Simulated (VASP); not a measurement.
# Sc3InC (Pm-3m) in VASP: further runs

One crystal, Sc3InC, is run at these levels: PBEsol; tasks: single point.

All numbers are computed with VASP 6.6.1; they aren't measurements. Logs are shortened: lines on timing, memory, paths and dates and some standing lists are left out, and cuts for length are marked.

## 1. The structure

Symmetry: Pm-3m, No. 221, cubic system. The conventional cell has a = 4.468 Å, b = 4.468 Å, c = 4.468 Å, α = 90.00°, β = 90.00°, γ = 90.00°. Sc (site symmetry 4/mmm) has 2 C at 2.23 Å as nearest neighbours. In (site symmetry m-3m) is surrounded by 12 Sc at 3.16 Å. Around C (site symmetry m-3m) lie 6 Sc at 2.23 Å.

The cell comes from a database or a generator and needn't be the stable form of this composition.

## 2. Single point, PBEsol

The input, INCAR:

```
PREC     = Accurate       # precision mode
ENCUT    = 520            # plane-wave cutoff, eV
EDIFF    = 1E-6           # SCF threshold, eV
ISMEAR   = -1             # smearing method
SIGMA    = 0.3            # smearing width, eV
LREAL    = False          # projectors in reciprocal space
LASPH    = True           # aspherical terms in the spheres
NELM     = 100            # most SCF steps
ALGO     = Fast           # electronic algorithm
ISIF     = 2              # what is computed and relaxed
LWAVE    = False          # write WAVECAR
LCHARG   = True           # write CHGCAR
GGA      = PS             # functional
LELF     = True           # ELF
LVHAR    = True         
NBANDS   = 33             # bands
```

The input, KPOINTS:

```
Automatic mesh
0
Gamma
  5 5 5
```

The input, POSCAR:

```
Sc3InC
1.0
    4.4682376773      0.0000000000      0.0000000000
    0.0000000000      4.4682376773      0.0000000000
    0.0000000000      0.0000000000      4.4682376773
Sc In C
3 1 1
Direct
    0.5000000000      0.0000000000      0.5000000000
    0.0000000000      0.5000000000      0.5000000000
    0.5000000000      0.5000000000      0.0000000000
    0.0000000000      0.0000000000      0.0000000000
    0.5000000000      0.5000000000      0.5000000000
```

Potentials or basis: VASP PAW PBE potentials, release 64 (Sc_sv, In_d, C).

Started as:

```bash
> cat potpaw_PBE.64/Sc_sv/POTCAR potpaw_PBE.64/In_d/POTCAR potpaw_PBE.64/C/POTCAR > POTCAR
> mpirun -np 1 vasp_std > vasp.out
```

OUTCAR:

```text
PREC = Accurate
   ENCUT = 520
   EDIFF = 1E-6
   ISMEAR = -1
   LREAL = False
   LASPH = True
   NELM = 100
   ISIF = 2
   GGA = PS

 ion  position               nearest neighbor table
   1  0.500  0.000  0.500-   5 2.23   5 2.23   4 3.16   2 3.16   3 3.16   4 3.16   2 3.16   3 3.16
                             3 3.16   3 3.16   2 3.16   4 3.16   4 3.16   2 3.16
   2  0.000  0.500  0.500-   5 2.23   5 2.23   4 3.16   1 3.16   3 3.16   4 3.16   1 3.16   4 3.16
                             4 3.16   1 3.16   3 3.16   3 3.16   3 3.16   1 3.16
   3  0.500  0.500  0.000-   5 2.23   5 2.23   4 3.16   1 3.16   1 3.16   2 3.16   2 3.16   1 3.16
                             4 3.16   1 3.16   2 3.16   4 3.16   2 3.16   4 3.16
   4  0.000  0.000  0.000-   1 3.16   2 3.16   3 3.16   1 3.16   2 3.16   2 3.16   3 3.16   2 3.16
                             1 3.16   3 3.16   1 3.16   3 3.16
   5  0.500  0.500  0.500-   1 2.23   2 2.23   3 2.23   3 2.23   1 2.23   2 2.23

  LATTYP: Found a simple cubic cell.
 ALAT       =     4.4682376773

  Lattice vectors:

 A1 = (   4.4682376773,   0.0000000000,   0.0000000000)
 A2 = (   0.0000000000,   4.4682376773,   0.0000000000)
 A3 = (   0.0000000000,   0.0000000000,   4.4682376773)

Analysis of symmetry for initial positions (statically):
=====================================================================
 Subroutine PRICEL returns:
 Original cell was already a primitive cell.

 Routine SETGRP: Setting up the symmetry group for a
 simple cubic supercell.

 Subroutine GETGRP returns: Found 48 space group operations
 (whereof 48 operations were pure point group operations)
 out of a pool of 48 trial point group operations.

The static configuration has the point symmetry O_h .

Analysis of symmetry for dynamics (positions and initial velocities):
=====================================================================
 Subroutine PRICEL returns:
 Original cell was already a primitive cell.

 Routine SETGRP: Setting up the symmetry group for a
 simple cubic supercell.

 Subroutine GETGRP returns: Found 48 space group operations
 (whereof 48 operations were pure point group operations)
 out of a pool of 48 trial point group operations.

The dynamic configuration has the point symmetry O_h .

 Subroutine INISYM returns: Found 48 space group operations
 (whereof 48 operations are pure point group operations),
 and found     1 'primitive' translations

----------------------------------------------------------------------------------------

                                     Primitive cell

  volume of cell :      89.2090

  direct lattice vectors                    reciprocal lattice vectors
     4.468237677  0.000000000  0.000000000     0.223801882  0.000000000  0.000000000
     0.000000000  4.468237677  0.000000000     0.000000000  0.223801882  0.000000000
     0.000000000  0.000000000  4.468237677     0.000000000  0.000000000  0.223801882

  length of vectors
     4.468237677  4.468237677  4.468237677     0.223801882  0.223801882  0.223801882

  position of ions in fractional coordinates (direct lattice)
     0.500000000  0.000000000  0.500000000
     0.000000000  0.500000000  0.500000000
     0.500000000  0.500000000  0.000000000
     0.000000000  0.000000000  0.000000000
     0.500000000  0.500000000  0.500000000

  ion indices of the primitive-cell ions
   primitive index   ion index
                 1           1
                 2           2
                 3           3
                 4           4
                 5           5

----------------------------------------------------------------------------------------

 KPOINTS: Automatic mesh

Automatic generation of k-mesh.
 Grid dimensions read from file:
 generate k-points for:    5    5    5

 Generating k-lattice:

  Cartesian coordinates                     Fractional coordinates (reciprocal lattice)
     0.044760376  0.000000000  0.000000000     0.200000000  0.000000000  0.000000000
     0.000000000  0.044760376  0.000000000     0.000000000  0.200000000  0.000000000
     0.000000000  0.000000000  0.044760376     0.000000000  0.000000000  0.200000000

  Length of vectors
     0.044760376  0.044760376  0.044760376

  Shift w.r.t. Gamma in fractional coordinates (k-lattice)
     0.000000000  0.000000000  0.000000000

 Subroutine IBZKPT returns following result:
 ===========================================

 Found     10 irreducible k-points:

 Following reciprocal coordinates:
            Coordinates               Weight
  0.000000  0.000000  0.000000      1.000000
  0.200000  0.000000  0.000000      6.000000
  0.400000  0.000000  0.000000      6.000000
  0.200000  0.200000  0.000000     12.000000
  0.400000  0.200000  0.000000     24.000000
  0.400000  0.400000  0.000000     12.000000
  0.200000  0.200000  0.200000      8.000000
  0.400000  0.200000  0.200000     24.000000
  0.400000  0.400000  0.200000     24.000000
  0.400000  0.400000  0.400000      8.000000
   k-points           NKPTS =     10   k-points in BZ     NKDIM =     10   number of bands    NBANDS=     33
   number of dos      NEDOS =    301   number of ions     NIONS =      5
   total plane-waves  NPLWV =  46656
   dimension x,y,z NGX =    36 NGY =   36 NGZ =   36
   dimension x,y,z NGXF=    72 NGYF=   72 NGZF=   72
   ions per type =               3   1   1
   NGX,Y,Z   is equivalent  to a cutoff of  13.39, 13.39, 13.39 a.u.
   NGXF,Y,Z  is equivalent  to a cutoff of  26.79, 26.79, 26.79 a.u.
 SYSTEM =  unknown system
   PREC   = accura    normal or accurate (medium, high low for compatibility)
   ISTART =      0    job   : 0-new  1-cont  2-samecut
   ICHARG =      2    charge: 1-file 2-atom 10-const
   ISPIN  =      1    spin polarized calculation?
   LNONCOLLINEAR =      F non collinear calculations
   LSORBIT =      F    spin-orbit coupling
   LASPH  =      T    aspherical Exc in radial PAW
   ENCUT  =  520.0 eV  38.22 Ry    6.18 a.u.   8.31  8.31  8.31*2*pi/ulx,y,z
   NELM   =    100;   NELMIN=  2; NELMDL= -5     # of ELM steps
   EDIFF  = 0.1E-05   stopping-criterion for ELM
   LREAL  =      F    real-space projection
   EDIFFG = 0.1E-04   stopping-criterion for IOM
   NSW    =      0    number of steps for IOM
   IBRION =     -1    ionic relax: 0-MD 1-quasi-New 2-CG
   NFREE  =      0    steps in history (QN), initial steepest desc. (CG)
   ISIF   =      2    stress and relaxation
   ISYM   =      2    0-nonsym 1-usesym 2-fastsym
   POTIM  = 0.5000    time-step for ionic-motion
   TEBEG  =    0.0;   TEEND  =   0.0 temperature during run
   PSTRESS=    0.0 pullay stress
   NELECT =      50.0000    total number of electrons
   NUPDOWN=      -1.0000    fix difference up-down
   EMIN   =  10.00;   EMAX   =-10.00  energy-range for DOS
   EFERMI =   0.00;   METHOD = LEGACY
   ISMEAR =    -1;   SIGMA  =   0.30  broadening in eV -4-tet -1-fermi 0-gaus
   EFERMI_NEDOS =   21; number of points for ismear=-14 and -15
   IALGO  =     68    algorithm
   IMIX   =      4    mixing-type and parameters
     AMIX     =   0.40;   BMIX     =  1.00
     AMIX_MAG =   1.60;   BMIX_MAG =  1.00
  volume/ion in A,a.u.               =      17.84       120.40
  Fermi-wavevector in a.u.,A,eV,Ry     =   1.349777  2.550708 24.788412  1.821897
  Thomas-Fermi vector in A             =   2.477336
   LORBIT       =      0    0 simple, 1 ext, 2 COOP (PROOUT), +10 PAW based schemes
   GGA     = PS    functional components
   LHFCALC =     F    Hartree Fock is set to
   AEXX    =    0.0000 exact exchange contribution
   IVDW    =     0    specifies the selected vdW correction
   LEPSILON=     F    determine dielectric tensor
   LRPA    =     F    only Hartree local field effects (RPA)
 non-spin polarized calculation
 RMM-DIIS sequential band-by-band and
  energy-cutoff  :      520.00
  volume of cell :       89.21
 maximum number of plane-waves:      2469
 NGX is ok and might be reduce to    36
   NGX = 17   NGY = 17   NGZ = 17

 number of electron      50.0000006 magnetization

 Free energy of the ion-electron system (eV)
  ---------------------------------------------------
  ext. energy  EPLUGINS =         0.00000000
  ---------------------------------------------------
  free energy    TOTEN  =       -36.30997686 eV

  energy without entropy =      -35.60580036  energy(sigma->0) =      -35.95788861

 E-fermi :   5.7576     XC(G=0): -11.0436

 val. band max:        5.7264382436   @ k =   0.0000   0.0000   0.0000
 cond. band min:       5.8252104653   @ k =   0.2000   0.0000   0.0000
 fundamental gap:      0.0987722217
 Fermi energy:         5.7576339324

 k-point     1 :       0.0000    0.0000    0.0000
  band No.  band energies     occupation
      1     -42.9902      2.00000
      2     -42.8917      2.00000
      3     -42.8917      2.00000
      4     -21.9129      2.00000
      5     -21.9129      2.00000
      6     -21.9129      2.00000
[... 25 lines left out ...]
     32       8.5535      0.00018
     33       9.3378      0.00001

 k-point     2 :       0.2000    0.0000    0.0000
  band No.  band energies     occupation
      1     -42.9819      2.00000
      2     -42.8999      2.00000
      3     -42.8916      2.00000
      4     -21.8919      2.00000
      5     -21.8919      2.00000
      6     -21.8838      2.00000
[... 25 lines left out ...]
     32       9.3802      0.00001
     33       9.5089      0.00001
[... 250 lines left out ...]
     32       8.8674      0.00006
     33       9.9595      0.00000

 k-point    10 :       0.4000    0.4000    0.4000
  band No.  band energies     occupation
      1     -42.9302      2.00000
      2     -42.9208      2.00000
      3     -42.9208      2.00000
      4     -22.0082      2.00000
      5     -21.9049      2.00000
      6     -21.9026      2.00000
[... 25 lines left out ...]
     32       8.9692      0.00004
     33       8.9749      0.00004

------------------------ aborting loop because EDIFF is reached ----------------------------------------

  FORCE on cell =-STRESS in cart. coord.  units (eV):
  Direction    XX          YY          ZZ          XY          YZ          ZX
  --------------------------------------------------------------------------------------
  -------------------------------------------------------------------------------------
  Total        1.8083536      1.8083536      1.8083536      0.0000000      0.0000000     -0.0000000
  in kB       32.4776901     32.4776901     32.4776901      0.0000000      0.0000000     -0.0000000
  external PRESSURE =      32.4776901 kB  Pullay stress =       0.0000000 kB

 VOLUME and BASIS-vectors are now :
 -----------------------------------------------------------------------------
  energy-cutoff  :      520.00
  volume of cell :       89.21
      direct lattice vectors                 reciprocal lattice vectors
     4.468237677  0.000000000  0.000000000     0.223801882  0.000000000  0.000000000
     0.000000000  4.468237677  0.000000000     0.000000000  0.223801882  0.000000000
     0.000000000  0.000000000  4.468237677     0.000000000  0.000000000  0.223801882

 POSITION                                       TOTAL-FORCE (eV/Angst)
 -----------------------------------------------------------------------------------
      2.23412      0.00000      2.23412         0.000000      0.000000      0.000000
      0.00000      2.23412      2.23412         0.000000      0.000000      0.000000
      2.23412      2.23412      0.00000         0.000000      0.000000      0.000000
      0.00000      0.00000      0.00000         0.000000      0.000000      0.000000
      2.23412      2.23412      2.23412         0.000000      0.000000      0.000000
 -----------------------------------------------------------------------------------
    total drift:                                0.000000      0.000000      0.000000

  FREE ENERGIE OF THE ION-ELECTRON SYSTEM (eV)
  ---------------------------------------------------
  free  energy   TOTEN  =       -36.3099768556 eV

  energy  without entropy=      -35.6058003615  energy(sigma->0) =      -35.95788861
```

Wall time 83 s (1 thread of Intel Xeon Platinum 8259CL at 2.50GHz (Skylake/Cascade Lake), shared host); peak memory 0.21 GiB.

What came out:

```
Free energy            : -36.3100 eV
Pressure               : 3.2 GPa
Band gap on the k mesh : none (metal or under the smearing width)
```

Caveat: the PAW data sets were made with another functional, which shifts forces and pressure a little.

(Continued in part 2 of 2.)
